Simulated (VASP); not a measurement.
Re8B15 (a cell with a defect): single point with PBE

Re8B15 (a cell with a defect):

```xyz
23
Lattice="2.8893 5.0044 0.0000 -2.8893 5.0044 0.0000 0.0000 0.0000 7.4505" Properties=species:S:1:pos:R:3 pbc="T T T"
Re    0.0009    1.6940    1.8755
Re   -0.0311    3.3292    5.6270
Re   -1.4313    4.1746    1.8755
Re   -1.4611    5.8399    5.5925
Re    1.4761    4.1994    1.8772
Re    1.4310    5.8566    5.5979
Re    0.0102    6.6894    1.8622
Re   -0.0006    8.3363    5.5979
B     0.0012    1.6893    4.0810
B    -0.0020    3.3461    0.3816
B    -0.0139    1.6732    7.1202
B    -1.4352    4.1772    4.0810
B    -1.4602    5.8404    0.3582
B    -1.4567    4.1722    7.1202
B    -1.4476    5.8477    3.3881
B     0.3510    3.5498    3.5590
B     1.4415    5.8464    0.3466
B     1.4350    4.1757    7.0816
B     1.4452    5.8737    3.3732
B    -0.0114    6.6769    4.0674
B    -0.0041    8.3504    0.3466
B    -0.0080    6.6789    7.1022
B     0.0213    8.3400    3.3732
```

```yaml
Program: VASP 6.6.1
Task: single point
Functional: PBE
Potentials_or_basis: VASP PAW PBE potentials, release 64 (Re, B)
Cutoff: 520 eV
k_mesh: 3 × 3 × 2
Occupations: fermi-dirac, width 0.1 eV
Spin: no spin polarisation
```

```yaml
Pressure: 5.0 GPa
Largest_force: 1.901 eV/Å
Band_gap_on_the_k_mesh: none (metal or under the smearing width)
```

Forces on the atoms (eV/Å):
```
Re   0.031  0.100  0.069
Re   0.069  0.040  0.039
Re   0.102 -0.024  0.069
Re   0.072  0.042 -0.015
Re   0.106  0.061  0.194
Re   0.080  0.064  0.032
Re   0.024  0.014  0.040
Re   0.096  0.037  0.032
B    0.101  0.174 -0.032
B    0.083  0.048  0.005
B    0.036 -0.001  0.055
B    0.202  0.000 -0.032
B    0.017  0.010  0.005
B    0.018  0.032  0.055
B    0.062  0.036  0.022
B   -1.523 -0.880 -0.722
B    0.062  0.042  0.012
B    0.042  0.024  0.047
B    0.071  0.084  0.046
B    0.033  0.019 -0.001
B    0.067  0.033  0.012
B    0.041  0.023  0.017
B    0.108  0.019  0.046
```

Stress tensor (GPa, compression positive):
```
 0.46 -1.66 -2.39
-1.66  2.37 -1.38
-2.39 -1.38 12.11
```

Levels at points of the mesh, in eV from the Fermi level:
```tsv
k point	band 48	band 49	band 50	band 51	band 52	band 53
(0.00, 0.00, 0.00)	-0.74	-0.47	-0.21	0.03	0.46	0.52
(0.00, 0.00, 0.50)	-0.32	-0.24	0.22	2.07	2.11	2.20
```

It took 14 min on 1 thread of AMD EPYC 7R13 Processor (Zen 3), on a shared host, peak memory 0.34 GiB.

Caveat: the k mesh is coarse (spacing up to 0.42 Å⁻¹), so the values aren't converged. Spin-orbit coupling is left out, which matters for the levels of Re.
